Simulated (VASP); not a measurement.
# TlSn (P4/mmm) in VASP: further runs

Runs on TlSn. Level: PBEsol. Tasks: single point.

Program: VASP 6.6.1. These are calculated values, not measurements. Logs are shortened: lines on timing, memory, paths and dates and some standing lists are left out, and cuts for length are marked.

## (1) The cell of the first run

It takes space group P4/mmm (No. 123, tetragonal). Conventional cell: a = 3.506 Å, b = 3.506 Å, c = 4.375 Å, α = 90.00°, β = 90.00°, γ = 90.00°. Within 4.4 Å of Tl (site symmetry 4/mmm) lie 8 Sn at 3.31 Å and 6 Tl at 3.51 to 4.38 Å. Sn (site symmetry 4/mmm) has 8 Tl at 3.31 Å and 6 Sn at 3.51 to 4.38 Å within 4.4 Å.

## (2) Single point, PBEsol (strain -0.030 along x and y, +0.000 along z)

INCAR reads:

```
SYSTEM = TlSn
PREC = Accurate
ENCUT = 520
EDIFF = 1E-6
ISMEAR = 0
SIGMA = 0.15
LREAL = .False.
LASPH = .True.
NELM = 80
ALGO = Fast
ISIF = 2
LWAVE = .False.
LCHARG = .False.
GGA = PS
NBANDS = 20
```

KPOINTS reads:

```
regular mesh
0
Gamma
  14 14 12
  0 0 0
```

POSCAR reads:

```
TlSn
1.0
    3.5062879694      0.0000000000      0.0000000000
    0.0000000000      3.5062879694      0.0000000000
    0.0000000000      0.0000000000      4.3750000000
Tl Sn
1 1
Direct
    0.0000000000      0.0000000000      0.0000000000
    0.5000000000      0.5000000000      0.5000000000
```

Potentials or basis: VASP PAW PBE potentials, release 64 (Tl_d, Sn_d).

Run with:

```console
$ cat potpaw_PBE.64/Tl_d/POTCAR potpaw_PBE.64/Sn_d/POTCAR > POTCAR
$ mpirun -np 1 vasp_std > vasp.out
```

OUTCAR:

```text
SYSTEM = TlSn
   PREC = Accurate
   ENCUT = 520
   EDIFF = 1E-6
   ISMEAR = 0
   LREAL = .False.
   LASPH = .True.
   NELM = 80
   ISIF = 2
   GGA = PS

 ion  position               nearest neighbor table
   1  0.000  0.000  0.000-   2 3.31   2 3.31   2 3.31   2 3.31   2 3.31   2 3.31   2 3.31   2 3.31

   2  0.500  0.500  0.500-   1 3.31   1 3.31   1 3.31   1 3.31   1 3.31   1 3.31   1 3.31   1 3.31

  LATTYP: Found a simple tetragonal cell.
 ALAT       =     3.5062879694
 C/A-ratio  =     1.2477583240

  Lattice vectors:

 A1 = (   3.5062879694,   0.0000000000,   0.0000000000)
 A2 = (   0.0000000000,   3.5062879694,   0.0000000000)
 A3 = (   0.0000000000,   0.0000000000,   4.3750000000)

Analysis of symmetry for initial positions (statically):
=====================================================================
 Subroutine PRICEL returns:
 Original cell was already a primitive cell.

 Routine SETGRP: Setting up the symmetry group for a
 simple tetragonal supercell.

 Subroutine GETGRP returns: Found 16 space group operations
 (whereof 16 operations were pure point group operations)
 out of a pool of 16 trial point group operations.

The static configuration has the point symmetry D_4h.

Analysis of symmetry for dynamics (positions and initial velocities):
=====================================================================
 Subroutine PRICEL returns:
 Original cell was already a primitive cell.

 Routine SETGRP: Setting up the symmetry group for a
 simple tetragonal supercell.

 Subroutine GETGRP returns: Found 16 space group operations
 (whereof 16 operations were pure point group operations)
 out of a pool of 16 trial point group operations.

The dynamic configuration has the point symmetry D_4h.

 Subroutine INISYM returns: Found 16 space group operations
 (whereof 16 operations are pure point group operations),
 and found     1 'primitive' translations

----------------------------------------------------------------------------------------

                                     Primitive cell

  volume of cell :      53.7865

  direct lattice vectors                    reciprocal lattice vectors
     3.506287969  0.000000000  0.000000000     0.285201903  0.000000000  0.000000000
     0.000000000  3.506287969  0.000000000     0.000000000  0.285201903  0.000000000
     0.000000000  0.000000000  4.375000000     0.000000000  0.000000000  0.228571429

  length of vectors
     3.506287969  3.506287969  4.375000000     0.285201903  0.285201903  0.228571429

  position of ions in fractional coordinates (direct lattice)
     0.000000000  0.000000000  0.000000000
     0.500000000  0.500000000  0.500000000

  ion indices of the primitive-cell ions
   primitive index   ion index
                 1           1
                 2           2

----------------------------------------------------------------------------------------

 KPOINTS: regular mesh

Automatic generation of k-mesh.
 Grid dimensions read from file:
 generate k-points for:   14   14   12

 Generating k-lattice:

  Cartesian coordinates                     Fractional coordinates (reciprocal lattice)
     0.020371564  0.000000000  0.000000000     0.071428571  0.000000000  0.000000000
     0.000000000  0.020371564  0.000000000     0.000000000  0.071428571  0.000000000
     0.000000000  0.000000000  0.019047619     0.000000000  0.000000000  0.083333333

  Length of vectors
     0.020371564  0.020371564  0.019047619

  Shift w.r.t. Gamma in fractional coordinates (k-lattice)
     0.000000000  0.000000000  0.000000000

 Subroutine IBZKPT returns following result:
 ===========================================

 Found    252 irreducible k-points:

 Following reciprocal coordinates:
            Coordinates               Weight
  0.000000  0.000000  0.000000      1.000000
  0.071429  0.000000  0.000000      4.000000
  0.142857  0.000000  0.000000      4.000000
  0.214286  0.000000  0.000000      4.000000
  0.285714  0.000000  0.000000      4.000000
  0.357143  0.000000  0.000000      4.000000
[... 16 lines left out ...]
  0.285714  0.214286  0.000000      8.000000
  0.357143  0.214286  0.000000      8.000000
 [... further k-points ...]
   k-points           NKPTS =    252   k-points in BZ     NKDIM =    252   number of bands    NBANDS=     20
   number of dos      NEDOS =    301   number of ions     NIONS =      2
   total plane-waves  NPLWV =  28224
   dimension x,y,z NGX =    28 NGY =   28 NGZ =   36
   dimension x,y,z NGXF=    56 NGYF=   56 NGZF=   72
   ions per type =               1   1
   NGX,Y,Z   is equivalent  to a cutoff of  13.28, 13.28, 13.68 a.u.
   NGXF,Y,Z  is equivalent  to a cutoff of  26.55, 26.55, 27.36 a.u.
 SYSTEM =  TlSn
   PREC   = accura    normal or accurate (medium, high low for compatibility)
   ISTART =      0    job   : 0-new  1-cont  2-samecut
   ICHARG =      2    charge: 1-file 2-atom 10-const
   ISPIN  =      1    spin polarized calculation?
   LNONCOLLINEAR =      F non collinear calculations
   LSORBIT =      F    spin-orbit coupling
   LASPH  =      T    aspherical Exc in radial PAW
   ENCUT  =  520.0 eV  38.22 Ry    6.18 a.u.   6.52  6.52  8.13*2*pi/ulx,y,z
   NELM   =     80;   NELMIN=  2; NELMDL= -5     # of ELM steps
   EDIFF  = 0.1E-05   stopping-criterion for ELM
   LREAL  =      F    real-space projection
[... 7 lines left out ...]
   TEBEG  =    0.0;   TEEND  =   0.0 temperature during run
   PSTRESS=    0.0 pullay stress
   NELECT =      27.0000    total number of electrons
   NUPDOWN=      -1.0000    fix difference up-down
   EMIN   =  10.00;   EMAX   =-10.00  energy-range for DOS
   EFERMI =   0.00;   METHOD = LEGACY
   ISMEAR =     0;   SIGMA  =   0.15  broadening in eV -4-tet -1-fermi 0-gaus
   EFERMI_NEDOS =   21; number of points for ismear=-14 and -15
   IALGO  =     68    algorithm
   IMIX   =      4    mixing-type and parameters
     AMIX     =   0.40;   BMIX     =  1.00
     AMIX_MAG =   1.60;   BMIX_MAG =  1.00
  volume/ion in A,a.u.               =      26.89       181.48
  Fermi-wavevector in a.u.,A,eV,Ry     =   1.301083  2.458690 23.032174  1.692817
  Thomas-Fermi vector in A             =   2.432240
   LORBIT       =      0    0 simple, 1 ext, 2 COOP (PROOUT), +10 PAW based schemes
   GGA     = PS    functional components
   LHFCALC =     F    Hartree Fock is set to
   AEXX    =    0.0000 exact exchange contribution
   IVDW    =     0    specifies the selected vdW correction
   LEPSILON=     F    determine dielectric tensor
   LRPA    =     F    only Hartree local field effects (RPA)
 non-spin polarized calculation
 RMM-DIIS sequential band-by-band and
 Gauss-broadening in eV      SIGMA  =   0.15
  energy-cutoff  :      520.00
  volume of cell :       53.79
 maximum number of plane-waves:      1477
 NGX is ok and might be reduce to    28
   NGX = 13   NGY = 13   NGZ = 17

 number of electron      27.0000006 magnetization

 Free energy of the ion-electron system (eV)
  ---------------------------------------------------
  ext. energy  EPLUGINS =         0.00000000
  ---------------------------------------------------
  free energy    TOTEN  =        -6.80642630 eV

  energy without entropy =       -6.79676935  energy(sigma->0) =       -6.80159783

 E-fermi :   7.5800     XC(G=0): -10.6171

 val. band max:        7.5742142463   @ k =   0.3571   0.0714   0.0000
 cond. band min:       7.5816633114   @ k =   0.2857   0.2857   0.5000
 fundamental gap:      0.0074490651
 Fermi energy:         7.5799639190

 k-point     1 :       0.0000    0.0000    0.0000
  band No.  band energies     occupation
      1     -13.9274      2.00000
      2     -13.8853      2.00000
      3     -13.8424      2.00000
      4     -13.8424      2.00000
      5     -13.8215      2.00000
      6      -4.1322      2.00000
[... 12 lines left out ...]
     19      17.1971      0.00000
     20      17.1972      0.00000

 k-point     2 :       0.0714    0.0000    0.0000
  band No.  band energies     occupation
      1     -13.9238      2.00000
      2     -13.8837      2.00000
      3     -13.8441      2.00000
      4     -13.8422      2.00000
      5     -13.8230      2.00000
      6      -4.1189      2.00000
[... 12 lines left out ...]
     19      16.5916      0.00000
     20      17.2024      0.00000

 k-point     3 :       0.1429    0.0000    0.0000
  band No.  band energies     occupation
      1     -13.9150      2.00000
      2     -13.8778      2.00000
      3     -13.8489      2.00000
      4     -13.8415      2.00000
      5     -13.8271      2.00000
      6      -4.0877      2.00000
[... 12 lines left out ...]
     19      15.8581      0.00000
     20      17.1522      0.00000

 k-point     4 :       0.2143    0.0000    0.0000
  band No.  band energies     occupation
      1     -13.9062      2.00000
      2     -13.8654      2.00000
      3     -13.8557      2.00000
      4     -13.8406      2.00000
      5     -13.8330      2.00000
      6      -4.0567      2.00000
[... 12 lines left out ...]
     19      16.8512      0.00000
     20      17.6327      0.00000

 k-point     5 :       0.2857    0.0000    0.0000
  band No.  band energies     occupation
      1     -13.9006      2.00000
      2     -13.8633      2.00000
      3     -13.8474      2.00000
      4     -13.8396      2.00000
      5     -13.8395      2.00000
      6      -4.0350      2.00000
[... 12 lines left out ...]
     19      16.1762      0.00000
     20      18.3603      0.00000

 k-point     6 :       0.3571    0.0000    0.0000
  band No.  band energies     occupation
      1     -13.8974      2.00000
      2     -13.8701      2.00000
      3     -13.8456      2.00000
      4     -13.8386      2.00000
      5     -13.8294      2.00000
      6      -4.0211      2.00000
[... 12 lines left out ...]
     19      15.2902      0.00000
     20      17.4897      0.00000

 k-point     7 :       0.4286    0.0000    0.0000
  band No.  band energies     occupation
      1     -13.8957      2.00000
      2     -13.8748      2.00000
      3     -13.8496      2.00000
      4     -13.8379      2.00000
      5     -13.8163      2.00000
      6      -4.0131      2.00000
[... 12 lines left out ...]
     19      14.8265      0.00000
     20      16.8017      0.00000
[... 277 lines left out ...]
 k-point    20 :       0.4286    0.1429    0.0000
  band No.  band energies     occupation
      1     -13.8784      2.00000
      2     -13.8745      2.00000
      3     -13.8575      2.00000
      4     -13.8450      2.00000
      5     -13.8138      2.00000
      6      -3.9336      2.00000
[... 12 lines left out ...]
     19      16.9264      0.00000
     20      18.5435      0.00000

 k-point    21 :       0.5000    0.1429    0.0000
  band No.  band energies     occupation
      1     -13.8780      2.00000
      2     -13.8762      2.00000
      3     -13.8591      2.00000
      4     -13.8448      2.00000
      5     -13.8089      2.00000
      6      -3.9442      2.00000
[... 12 lines left out ...]
     19      17.0586      0.00000
     20      18.6137      0.00000

 k-point    22 :       0.2143    0.2143    0.0000
  band No.  band energies     occupation
      1     -13.8682      2.00000
      2     -13.8624      2.00000
      3     -13.8551      2.00000
      4     -13.8537      2.00000
      5     -13.8464      2.00000
      6      -3.8989      2.00000
[... 12 lines left out ...]
     19      16.5983      0.00000
     20      16.7983      0.00000

 k-point    23 :       0.2857    0.2143    0.0000
  band No.  band energies     occupation
      1     -13.8632      2.00000
      2     -13.8623      2.00000
      3     -13.8541      2.00000
      4     -13.8536      2.00000
      5     -13.8438      2.00000
      6      -3.8717      2.00000
[... 12 lines left out ...]
     19      16.3819      0.00000
     20      16.7540      0.00000

 k-point    24 :       0.3571    0.2143    0.0000
  band No.  band energies     occupation
      1     -13.8693      2.00000
      2     -13.8625      2.00000
      3     -13.8606      2.00000
      4     -13.8529      2.00000
      5     -13.8237      2.00000
      6      -3.9060      2.00000
[... 12 lines left out ...]
     19      16.6060      0.00000
     20      17.0717      0.00000

 [... further k-points ...]

------------------------ aborting loop because EDIFF is reached ----------------------------------------

  FORCE on cell =-STRESS in cart. coord.  units (eV):
  Direction    XX          YY          ZZ          XY          YZ          ZX
  --------------------------------------------------------------------------------------
  -------------------------------------------------------------------------------------
  Total        0.2474045      0.2474045      0.4544017      0.0000000      0.0000000      0.0000000
  in kB        7.3696171      7.3696171     13.5355927      0.0000000      0.0000000      0.0000000
  external PRESSURE =       9.4249423 kB  Pullay stress =       0.0000000 kB

 VOLUME and BASIS-vectors are now :
 -----------------------------------------------------------------------------
  energy-cutoff  :      520.00
  volume of cell :       53.79
      direct lattice vectors                 reciprocal lattice vectors
     3.506287969  0.000000000  0.000000000     0.285201903  0.000000000  0.000000000
     0.000000000  3.506287969  0.000000000     0.000000000  0.285201903  0.000000000
     0.000000000  0.000000000  4.375000000     0.000000000  0.000000000  0.228571429

 POSITION                                       TOTAL-FORCE (eV/Angst)
 -----------------------------------------------------------------------------------
      0.00000      0.00000      0.00000         0.000000      0.000000      0.000000
      1.75314      1.75314      2.18750         0.000000      0.000000      0.000000
 -----------------------------------------------------------------------------------
    total drift:                                0.000000      0.000000      0.000000

  FREE ENERGIE OF THE ION-ELECTRON SYSTEM (eV)
  ---------------------------------------------------
  free  energy   TOTEN  =        -6.8064263045 eV

  energy  without entropy=       -6.7967693522  energy(sigma->0) =       -6.80159783
```

Run time: 2.7 min. Hardware: 1 thread of AMD EPYC 9R45 (Zen 5), shared host; peak memory 0.35 GiB.

What came out:

```
Free energy            : -6.8064 eV
Pressure               : 0.9 GPa
Band gap on the k mesh : zero (an odd number of electrons rules out a gap without spin polarisation)
```

Stress tensor (GPa, compression positive):
```
0.74 0.00 0.00
0.00 0.74 0.00
0.00 0.00 1.35
```

Caveat: the cell differs from its parent crystal (strain -0.030 along x and y, +0.000 along z); the PAW data sets were made with another functional, which shifts forces and pressure a little; spin-orbit coupling is left out, which moves the levels of the heavy elements.

## (3) Single point, PBEsol (strain -0.015 along x and y, -0.030 along z)

INCAR reads:

```
SYSTEM = TlSn
ALGO     = Fast           ! electronic algorithm
EDIFF    = 1E-6           ! SCF threshold, eV
ENCUT    = 520            ! plane-wave cutoff, eV
GGA      = PS             ! functional
ISIF     = 2              ! what is computed and relaxed
ISMEAR   = 0              ! smearing method
LASPH    = .TRUE.         ! aspherical terms in the spheres
LCHARG   = .FALSE.        ! write CHGCAR
LREAL    = .FALSE.        ! projectors in reciprocal space
LWAVE    = .FALSE.        ! write WAVECAR
NBANDS   = 20             ! bands
NELM     = 100            ! most SCF steps
PREC     = Accurate       ! precision mode
SIGMA    = 0.15           ! smearing width, eV
```

KPOINTS reads:

```
k-points
0
G
  14 14 12
  0 0 0
```

POSCAR reads:

```
TlSn
1.0
    3.5605089174      0.0000000000      0.0000000000
    0.0000000000      3.5605089174      0.0000000000
    0.0000000000      0.0000000000      4.2437500000
Tl Sn
1 1
Direct
    0.0000000000      0.0000000000      0.0000000000
    0.5000000000      0.5000000000      0.5000000000
```

Potentials or basis: VASP PAW PBE potentials, release 64 (Tl_d, Sn_d).

Run with:

```console
$ cat potpaw_PBE.64/Tl_d/POTCAR potpaw_PBE.64/Sn_d/POTCAR > POTCAR
$ mpirun -np 1 vasp_std > vasp.out
```

Run time: 2 min. Hardware: 1 thread of AMD EPYC 9R45 (Zen 5), shared host; peak memory 0.35 GiB.

It converged, with:

```
Free energy            : -6.7981 eV
Pressure               : 0.9 GPa
Band gap on the k mesh : zero (an odd number of electrons rules out a gap without spin polarisation)
```

Stress tensor (GPa, compression positive):
```
0.51 0.00 0.00
0.00 0.51 0.00
0.00 0.00 1.60
```

Levels at points of the mesh, in eV from the Fermi level:
```csv
k point,band 10,band 11,band 12,band 13,band 14,band 15,band 16,band 17,band 18,band 19
"(0.00, 0.00, 0.00)",-11.22,-10.86,-2.56,-1.60,1.54,1.54,5.24,6.08,9.27,9.72
"(0.50, 0.00, 0.00)",-11.27,-7.85,-7.30,1.56,1.75,2.09,2.62,4.40,5.95,7.06
"(0.50, 0.50, 0.00)",-11.04,-5.21,-4.66,-3.43,-3.43,2.58,4.65,4.65,4.73,7.55
"(0.00, 0.00, 0.50)",-11.22,-8.80,-8.30,3.61,3.61,3.94,4.69,5.05,5.05,6.53
"(0.50, 0.00, 0.50)",-11.15,-6.16,-5.73,-4.07,-3.82,4.59,7.13,7.35,7.53,9.55
"(0.50, 0.50, 0.50)",-11.04,-4.97,-3.91,-1.04,-1.04,-0.29,-0.29,0.11,0.36,14.71
```

Caveat: the cell differs from its parent crystal (strain -0.015 along x and y, -0.030 along z); the PAW data sets were made with another functional, which shifts forces and pressure a little; spin-orbit coupling is left out, which moves the levels of the heavy elements.

## (4) Single point, PBEsol (strain -0.030 along x and y, +0.015 along z)

INCAR reads:

```
PREC = Accurate
ENCUT = 520
EDIFF = 1E-6
ISMEAR = 0
SIGMA = 0.15
LREAL = F
LASPH = T
NELM = 60
ALGO = Fast
ISIF = 2
LWAVE = F
LCHARG = T
GGA = PS
LELF = T
LVHAR = T
NBANDS = 20
```

KPOINTS reads:

```
regular mesh
0
Gamma
  14 14 12
```

POSCAR reads:

```
TlSn
1.0
    3.5062879694      0.0000000000      0.0000000000
    0.0000000000      3.5062879694      0.0000000000
    0.0000000000      0.0000000000      4.4406250000
Tl Sn
1 1
Direct
    0.0000000000      0.0000000000      0.0000000000
    0.5000000000      0.5000000000      0.5000000000
```

Run with:

```console
$ cat potpaw_PBE.64/Tl_d/POTCAR potpaw_PBE.64/Sn_d/POTCAR > POTCAR
$ mpirun -np 1 vasp_std > vasp.out
```

It took 2.7 min on 1 thread of AMD EPYC 9R45 (Zen 5), shared host; peak memory 0.36 GiB.

The run converged. Its results:

```
Free energy            : -6.8119 eV
Pressure               : 0.2 GPa
Band gap on the k mesh : zero (an odd number of electrons rules out a gap without spin polarisation)
```

Stress tensor (GPa, compression positive):
```
0.02 0.00 0.00
0.00 0.02 0.00
0.00 0.00 0.66
```

Levels at points of the mesh, in eV from the Fermi level:
| k point | band 11 | band 12 | band 13 | band 14 | band 15 | band 16 | band 17 | band 18 |
| --- | --- | --- | --- | --- | --- | --- | --- | --- |
| (0.00, 0.00, 0.00) | -10.77 | -3.13 | -2.10 | 1.98 | 1.98 | 5.56 | 6.38 | 9.11 |
| (0.50, 0.00, 0.00) | -7.70 | -7.11 | 0.95 | 1.37 | 1.50 | 2.16 | 4.81 | 6.49 |
| (0.50, 0.50, 0.00) | -5.02 | -4.38 | -3.22 | -3.22 | 2.32 | 4.07 | 4.07 | 4.39 |
| (0.00, 0.00, 0.50) | -8.92 | -8.40 | 3.79 | 3.79 | 4.00 | 4.94 | 5.31 | 5.31 |
| (0.50, 0.00, 0.50) | -6.25 | -5.74 | -4.08 | -3.75 | 4.93 | 7.35 | 7.50 | 7.72 |
| (0.50, 0.50, 0.50) | -4.88 | -3.79 | -1.12 | -1.12 | -0.27 | -0.27 | 0.35 | 0.57 |

Caveat: the cell differs from its parent crystal (strain -0.030 along x and y, +0.015 along z); the PAW data sets were made with another functional, which shifts forces and pressure a little; spin-orbit coupling is left out, which moves the levels of the heavy elements.

## (5) The runs side by side

```tsv
cell	gap on the mesh (eV)	pressure (GPa)
a = 3.506, b = 3.506, c = 4.375 Å, 2 atoms	none	0.9
a = 3.561, b = 3.561, c = 4.244 Å, 2 atoms	none	0.9
a = 3.506, b = 3.506, c = 4.441 Å, 2 atoms	none	0.2
```

Alike in all rows: task single point; level PBEsol; potentials or basis VASP PAW PBE potentials, release 64 (Tl_d, Sn_d); no spin polarisation; k mesh 14 × 14 × 12; cutoff (eV) 520; smearing gaussian 0.15 eV.

Caveats: the PAW data sets were made with another functional, which shifts forces and pressure a little; spin-orbit coupling is left out, which moves the levels of the heavy elements.

Total energies depend on the potentials used, so only differences within one code and one set of settings carry meaning.
